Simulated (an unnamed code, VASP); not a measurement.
# NiHO2 (NiHO2 monolayer) in two plane-wave programs, part 3 of 3

One calculation is typed for both programs; each brings its own data sets. How far apart do they land? The cell is taken from a series of runs on this material, whose earlier steps may have relaxed, scaled, displaced or heated it; both programs get it as it stands.

VASP 6.6.1 and the unnamed code.

So far: The structure; the unnamed code: single point, PBEsol, DFT+U, pair 1; VASP: single point, PBEsol, DFT+U, pair 1; Side by side; the unnamed code: single point, PBEsol, DFT+U, pair 2.

## Step 6: VASP: single point, PBEsol, DFT+U, pair 2

Level of this step: PBEsol, DFT+U (Ni d 3.6 eV), spin-polarised from a ferrimagnetic start; plane waves and PAW (Ni, O, H) (VASP).

The same cell, functional, mesh and smearing now go to VASP, with its own data sets.

The input, INCAR:

```
SYSTEM = NiHO2
PREC = Accurate
ENCUT = 520
EDIFF = 1E-06
NELM = 200
ISMEAR = -1
SIGMA = 0.05
LREAL = .FALSE.
ALGO = Normal
GGA = PS
NBANDS = 54
ISPIN = 2
MAGMOM = 1.14 1.14 1.14 -0.23 -0.23 -0.23 0.02 0.02 0.02 0 0 0
LDAU = .TRUE.
LDAUTYPE = 2
LDAUL = 2 -1 -1
LDAUU = 3.6 0 0
LDAUJ = 0 0 0
LDAUPRINT = 1
LASPH = .TRUE.
LMAXMIX = 4
LORBIT = 11
LWAVE = .FALSE.
LCHARG = .FALSE.
ISIF = 2
GGA_COMPAT = .FALSE.
KPAR = 2
```

The input, POSCAR:

```
NiHO2
1.0
    2.9785591380      0.0000002890      0.0000000000
   -4.4678394570      7.7385232080      0.0000000000
    0.0000000000      0.0000000000     17.9903920000
Ni O H
3 6 3
Direct
    0.6666670000      0.1111110000      0.4720140000
    0.6666670000      0.4444443333      0.4720140000
    0.6666670000      0.7777776667      0.4720140000
    0.0000003335      0.3333332223      0.4168890000
    0.0000003335      0.6666665557      0.4168890000
    0.0000003335      0.9999998890      0.4168890000
    0.3333336665      0.2222221110      0.5284540000
    0.3333336665      0.5555554443      0.5284540000
    0.3333336665      0.8888887777      0.5284540000
    0.3333336665      0.2222221110      0.5831110000
    0.3333336665      0.5555554443      0.5831110000
    0.3333336665      0.8888887777      0.5831110000
```

The input, KPOINTS:

```
Automatic mesh
0
Gamma
15 5 1
0 0 0
```

Potentials, in the order of the species: Ni, O and H (PBE family, release 64).

The run is started by

```console
mpirun -np 2 vasp_std
```

Numbers of over 12 decimals in the logs are rounded to 6 here.

The program printed:

```text
[banner, memory and clock lines left out]
running    2 mpi-ranks, on    1 nodes
[...]
[... a notice as in an earlier step ...]

 LDA part: xc-table for (Slater+PW92), standard interpolation
 POSCAR, INCAR and KPOINTS ok, starting setup
[...]
entering main loop
       N       E                     dE             d eps       ncg     rms          rms(c)
DAV:   1     0.630592910457E+03    0.63059E+03   -0.27879E+04  5192   0.108E+03
DAV:   2     0.468658508767E+02   -0.58373E+03   -0.53147E+03  6204   0.281E+02
DAV:   3    -0.709226576686E+02   -0.11779E+03   -0.11481E+03  6130   0.140E+02
DAV:   4    -0.748416481504E+02   -0.39190E+01   -0.38935E+01  6092   0.308E+01
[...]
DAV:  30    -0.621840354247E+02   -0.35451E-05   -0.54101E-08  3998   0.790E-04    0.308E-04
DAV:  31    -0.621840377747E+02   -0.23500E-05   -0.31873E-08  4004   0.614E-04    0.222E-04
DAV:  32    -0.621840383845E+02   -0.60983E-06   -0.66756E-09  4174   0.345E-04
   1 F= -.62184038E+02 E0= -.62162862E+02  d E =-.423526E-01  mag=     3.0000
```

From OUTCAR (step 6):

```text
  Total       -6.1095318     -6.1099853     -5.6288647     -0.0000000     -0.0000218      0.0000000
  in kB      -23.6055185    -23.6072706    -21.7483555     -0.0000000     -0.0000844      0.0000000
  external PRESSURE =     -22.9870482 kB  Pullay stress =       0.0000000 kB

 POSITION                                       TOTAL-FORCE (eV/Angst)
 -----------------------------------------------------------------------------------
      1.48928      0.85984      8.49172         0.000000     -0.000009     -1.444729
      0.00000      3.43934      8.49172         0.000000     -0.000009     -1.444729
     -1.48928      6.01885      8.49172         0.000000     -0.000009     -1.444729
     -1.48928      2.57951      7.50000        -0.000000      0.000004      1.435577
     -2.97856      5.15901      7.50000        -0.000000      0.000004      1.435577
     -4.46784      7.73852      7.50000        -0.000000      0.000004      1.435577
      0.00000      1.71967      9.50709         0.000000     -0.000002      0.329601
     -1.48928      4.29918      9.50709         0.000000     -0.000002      0.329601
     -2.97856      6.87869      9.50709         0.000000     -0.000002      0.329601
      0.00000      1.71967     10.49040        -0.000000      0.000007     -0.320449
     -1.48928      4.29918     10.49040        -0.000000      0.000007     -0.320449
     -2.97856      6.87869     10.49040        -0.000000      0.000007     -0.320449
 -----------------------------------------------------------------------------------
    total drift:                               -0.010555     -0.000093     -0.001163

  FREE ENERGIE OF THE ION-ELECTRON SYSTEM (eV)
  ---------------------------------------------------
  free  energy   TOTEN  =       -62.1840383845 eV

  energy  without entropy=      -62.1416858201  energy(sigma->0) =      -62.16286210

 magnetization (x)
# of ion       s       p       d       tot
------------------------------------------
    1        0.007   0.003   1.181   1.192
    2        0.007   0.003   1.181   1.192
    3        0.007   0.003   1.181   1.192
    4        0.003  -0.231   0.000  -0.228
    5        0.003  -0.231   0.000  -0.228
    6        0.003  -0.231   0.000  -0.228
    7        0.019   0.024   0.000   0.044
    8        0.019   0.024   0.000   0.044
    9        0.019   0.024   0.000   0.044
   10        0.005   0.001   0.000   0.006
   11        0.005   0.001   0.000   0.006
   12        0.005   0.001   0.000   0.006
--------------------------------------------------
tot          0.106  -0.609   3.544   3.042

[... 1 part as in an earlier step ...]

[... 2 further parts left out ...]
[key lines of the parts left out:]
E-fermi :  -3.0358
```

## Step 7: Differences

What differs besides the data sets and the points named for the pairs above, as far as they apply: the data sets hold 93 valence electrons in the unnamed code (on its default PAW (the set named soft_2) files) and 69 in VASP. Total energies have different zeros and are not compared.

Both answers:

| quantity | unnamed code | VASP | difference |
| --- | --- | --- | --- |
| total moment (μB) | 3.00 | 3.00 | 0.00 |
| moment on Ni1 (μB) | 1.15 | 1.19 | -0.05 |
| moment on Ni2 (μB) | 1.15 | 1.19 | -0.05 |
| moment on Ni3 (μB) | 1.15 | 1.19 | -0.05 |
| moment on O4 (μB) | -0.23 | -0.23 | 0.00 |
| moment on O5 (μB) | -0.23 | -0.23 | 0.00 |
| moment on O6 (μB) | -0.23 | -0.23 | 0.00 |

Where the cell holds vacuum, a pressure given here is an average over it and none of the material.

## Step 8: unnamed code: single point, PBEsol, DFT+U, pair 3

With cell and atoms fixed, the geometry can't cause a difference; cores, projectors, grids and the points listed under the comparison can.

The cell is taken from a series of runs on this material, whose earlier steps may have relaxed, scaled, displaced or heated it; both programs get it as it stands.

The input, input.yaml:

```yaml
crystal:
  lattice:
    - [2.978559138, 2.89e-07, 0.0]
    - [-4.467839457, 7.738523208, 0.0]
    - [0.0, 0.0, 17.990392]
  atoms:
    - { symbol: Ni, position: [0.666667, 0.111111, 0.472014], spin: 2.0 }
    - { symbol: Ni, position: [0.666667, 0.444444333, 0.472014], spin: 2.0 }
    - { symbol: Ni, position: [0.666667, 0.777777667, 0.472014], spin: -2.0 }
    - { symbol: O, position: [3.33e-07, 0.333333222, 0.416889] }
    - { symbol: O, position: [3.33e-07, 0.666666556, 0.416889] }
    - { symbol: O, position: [3.33e-07, 0.999999889, 0.416889] }
    - { symbol: O, position: [0.333333667, 0.222222111, 0.528454] }
    - { symbol: O, position: [0.333333667, 0.555555444, 0.528454] }
    - { symbol: O, position: [0.333333667, 0.888888778, 0.528454] }
    - { symbol: H, position: [0.333333667, 0.222222111, 0.583111] }
    - { symbol: H, position: [0.333333667, 0.555555444, 0.583111] }
    - { symbol: H, position: [0.333333667, 0.888888778, 0.583111] }
magnetization:
  spin_polarized: true
kpoints:
  mp_grid: { grid: [15, 5, 1] }
hamiltonian:
  xc: pbesol
  hubbard:
    sites:
      - { species: Ni, l: d, u_eff: 3.6 }
      - { site: 0, l: d, u_eff: 3.6, starting_ns: [{ spin: up, occupation_matrix: ni1_major }, { spin: down, occupation_matrix: ni1_minor }] }
      - { site: 1, l: d, u_eff: 3.6, starting_ns: [{ spin: up, occupation_matrix: ni1_major }, { spin: down, occupation_matrix: ni1_minor }] }
      - { site: 2, l: d, u_eff: 3.6, starting_ns: [{ spin: up, occupation_matrix: ni1_minor }, { spin: down, occupation_matrix: ni1_major }] }
    projectors: ortho-atomic
    occupation_matrices:
      ni1_major:
        matrix:
          - [0.995, 0.0, 0.0, 0.0, 0.0]
          - [0.0, 0.922, 0.0, 0.0, 0.052]
          - [0.0, 0.0, 0.922, 0.052, 0.0]
          - [0.0, 0.0, 0.052, 0.949, 0.0]
          - [0.0, 0.052, 0.0, 0.0, 0.949]
      ni1_minor:
        matrix:
          - [0.994, 0.0, 0.0, 0.0, 0.0]
          - [0.0, 0.564, 0.0, 0.0, 0.332]
          - [0.0, 0.0, 0.564, 0.332, 0.0]
          - [0.0, 0.0, 0.332, 0.738, 0.0]
          - [0.0, 0.332, 0.0, 0.0, 0.738]
scf:
  occupations: { method: fermi_dirac, width: 0.05 }
output:
  eigenvalues: true
```

The run is started by

```console
dft run input.yaml --threads 4 --pin off --max-ram 8192MiB --backend cpu --events-out ev --progress --plain --runs-dir out
```

The program printed:

```text
[...]
Crystal: 12 atoms, lattice volume = 414.672 Å³
Basis set: ecut = 420 eV, 8005 PW (Γ)
Bands: 62, of which v1, the nominal top of the filled ones, is band 47 counted from 1 (46 counted from 0)
Symmetry: 2 space group operations
[...]
k-points: 24 of 75 (time reversal used)
[...]
Starting moments: Σ|m| = 6 μB on 3 of 12 sites
[...]
k-point 1 ↑: bands = [... 43 lower, -3.0740, -2.8304, -2.1880, -1.6478, -1.4620, -1.3001, -0.3588, 0.1702, ... 11 higher]
  k-point 2 ↑: bands = [... 43 lower, -2.9930, -2.7232, -2.0952, -1.8154, -1.4262, -1.3425, -0.1612, 0.1574, ... 11 higher]
  k-point 23 ↓: bands = [... 43 lower, -3.3231, -3.1161, -2.0732, -1.7814, -0.1055, 0.0378, 0.1797, 0.2648, ... 11 higher]
Occupation matrices written to <dir>
[key lines of the parts left out:]
SCF converged after 43 iterations
Magnetization: 0.8244 μB (46.9122 up, 46.0878 down)
Free energy (F): -20814.804113 eV
Fermi energy:    -1.879475 eV
```

Run time: 85 s. Hardware: 4 threads of Arm Neoverse V1, shared host; peak memory 1.5 GiB.

## Step 9: VASP: single point, PBEsol, DFT+U, pair 3

The same cell, functional, mesh and smearing now go to VASP, with its own data sets.

INCAR: that of step 6 with these lines changed.

```diff
@@ -10,5 +10,5 @@
 GGA = PS
-NBANDS = 54
+NBANDS = 53
 ISPIN = 2
-MAGMOM = 1.14 1.14 1.14 -0.23 -0.23 -0.23 0.02 0.02 0.02 0 0 0
+MAGMOM = 1.14 1.11 -1.2 -0.19 -0.11 0.01 0.03 0.01 -0.01 0 0 -0
 LDAU = .TRUE.
```

POSCAR is that of step 6.

KPOINTS is that of step 6.

The run is started by

```console
mpirun -np 2 vasp_std
```

The program printed:

```text
[... set-up lines as in an earlier step ...]
 entering main loop
       N       E                     dE             d eps       ncg     rms          rms(c)
DAV:   1     0.631606729712E+03    0.63161E+03   -0.27916E+04  5096   0.109E+03
DAV:   2     0.489698561755E+02   -0.58264E+03   -0.53111E+03  6144   0.284E+02
DAV:   3    -0.709132461471E+02   -0.11988E+03   -0.11705E+03  5975   0.143E+02
DAV:   4    -0.750073293200E+02   -0.40941E+01   -0.40688E+01  5984   0.322E+01
[...]
DAV:  40    -0.620146786849E+02   -0.14814E-05   -0.19646E-08  3981   0.698E-04    0.297E-04
DAV:  41    -0.620146804757E+02   -0.17908E-05   -0.28275E-08  3910   0.645E-04    0.146E-04
DAV:  42    -0.620146812801E+02   -0.80439E-06   -0.10431E-08  4030   0.446E-04
   1 F= -.62014681E+02 E0= -.61984281E+02  d E =-.608013E-01  mag=     0.8342
```

From OUTCAR (step 9):

```text
  Total       -5.4196421     -6.9185770     -5.7346144      0.0000001      0.8042413     -0.0000001
  in kB      -20.9399779    -26.7314425    -22.1569427      0.0000006      3.1073629     -0.0000003
  external PRESSURE =     -23.2761211 kB  Pullay stress =       0.0000000 kB

 POSITION                                       TOTAL-FORCE (eV/Angst)
 -----------------------------------------------------------------------------------
      1.48928      0.85984      8.49172         0.000000     -0.146191     -1.527780
      0.00000      3.43934      8.49172        -0.000000      0.172078     -1.529605
     -1.48928      6.01885      8.49172         0.000000     -0.084220     -1.306122
     -1.48928      2.57951      7.50000         0.000000     -0.086702      1.565770
     -2.97856      5.15901      7.50000         0.000000     -0.239622      1.386615
     -4.46784      7.73852      7.50000        -0.000000      0.046323      1.383233
      0.00000      1.71967      9.50709        -0.000000      0.120267      0.313655
     -1.48928      4.29918      9.50709         0.000000     -0.023638      0.366475
     -2.97856      6.87869      9.50709        -0.000000      0.054014      0.393110
      0.00000      1.71967     10.49040        -0.000000      0.045383     -0.317939
     -1.48928      4.29918     10.49040        -0.000000      0.055195     -0.372630
     -2.97856      6.87869     10.49040        -0.000000      0.087114     -0.354783
 -----------------------------------------------------------------------------------
    total drift:                               -0.010544     -0.000096     -0.001208

  FREE ENERGIE OF THE ION-ELECTRON SYSTEM (eV)
  ---------------------------------------------------
  free  energy   TOTEN  =       -62.0146812801 eV

  energy  without entropy=      -61.9538799496  energy(sigma->0) =      -61.98428061

 magnetization (x)
# of ion       s       p       d       tot
------------------------------------------
    1        0.005  -0.001   1.183   1.187
    2        0.007  -0.000   1.138   1.145
    3       -0.004   0.003  -1.240  -1.240
    4        0.003  -0.192   0.000  -0.189
    5       -0.003  -0.124   0.000  -0.127
    6        0.002   0.030   0.000   0.032
    7        0.019   0.030   0.000   0.049
    8        0.007   0.006   0.000   0.013
    9       -0.009  -0.007   0.000  -0.016
   10        0.005   0.001   0.000   0.005
   11        0.002   0.000   0.000   0.003
   12       -0.003  -0.000   0.000  -0.003
--------------------------------------------------
tot          0.032  -0.255   1.081   0.858

[... 2 parts as in an earlier step ...]

[... 1 further part left out ...]
[key lines of the parts left out:]
E-fermi :  -3.0109
```

## Step 10: Comparison

What differs besides the data sets and the points named for the pairs above, as far as they apply: the data sets hold 93 valence electrons in the unnamed code (on its default PAW (the set named soft_2) files) and 69 in VASP. Total energies have different zeros and are not compared.

Compared:

| quantity | unnamed code | VASP | difference |
| --- | --- | --- | --- |
| total moment (μB) | 0.82 | 0.83 | -0.01 |
| moment on Ni3 (μB) | -1.20 | -1.24 | +0.04 |
| moment on Ni1 (μB) | 1.14 | 1.19 | -0.05 |
| moment on Ni2 (μB) | 1.11 | 1.15 | -0.04 |
| moment on O4 (μB) | -0.19 | -0.19 | -0.01 |
| moment on O5 (μB) | -0.11 | -0.13 | +0.02 |

Where the cell holds vacuum, a pressure given here is an average over it and none of the material.

## Step 11: Results

| Property | Result |
| --- | --- |
| difference in total moment (single point, PBEsol, DFT+U, pair 1) | -0.016 μB |
| difference in total moment (single point, PBEsol, DFT+U, pair 2) | 0 μB |
| difference in total moment (single point, PBEsol, DFT+U, pair 3) | -0.0098 μB |

The difference in total moment is -0.016 μB (single point, PBEsol, DFT+U, pair 1). The data sets hold unlike numbers of valence electrons (93 in the unnamed code and 69 in VASP), so part of the differences may come from the potentials. Pairs 1 and 2 hold one cell, so they aren't independent. How closely two codes agree says nothing of how well the functional describes the real material.

[Lines on the potential files, build, host, timing and source positions are cut from VASP's logs without a mark.]

[Logs are printed without paths, hosts, clocks, repeated set-up lines and the standing remarks that a program may print on its own settings, such as how far it seeks lower states.]

[Hosts, paths, dates, database ids (printed as entryN), source tags and the programs' standing remarks are cut or masked in the printed files.]

[VASP runs that did not converge can be left out without a line of their own.]
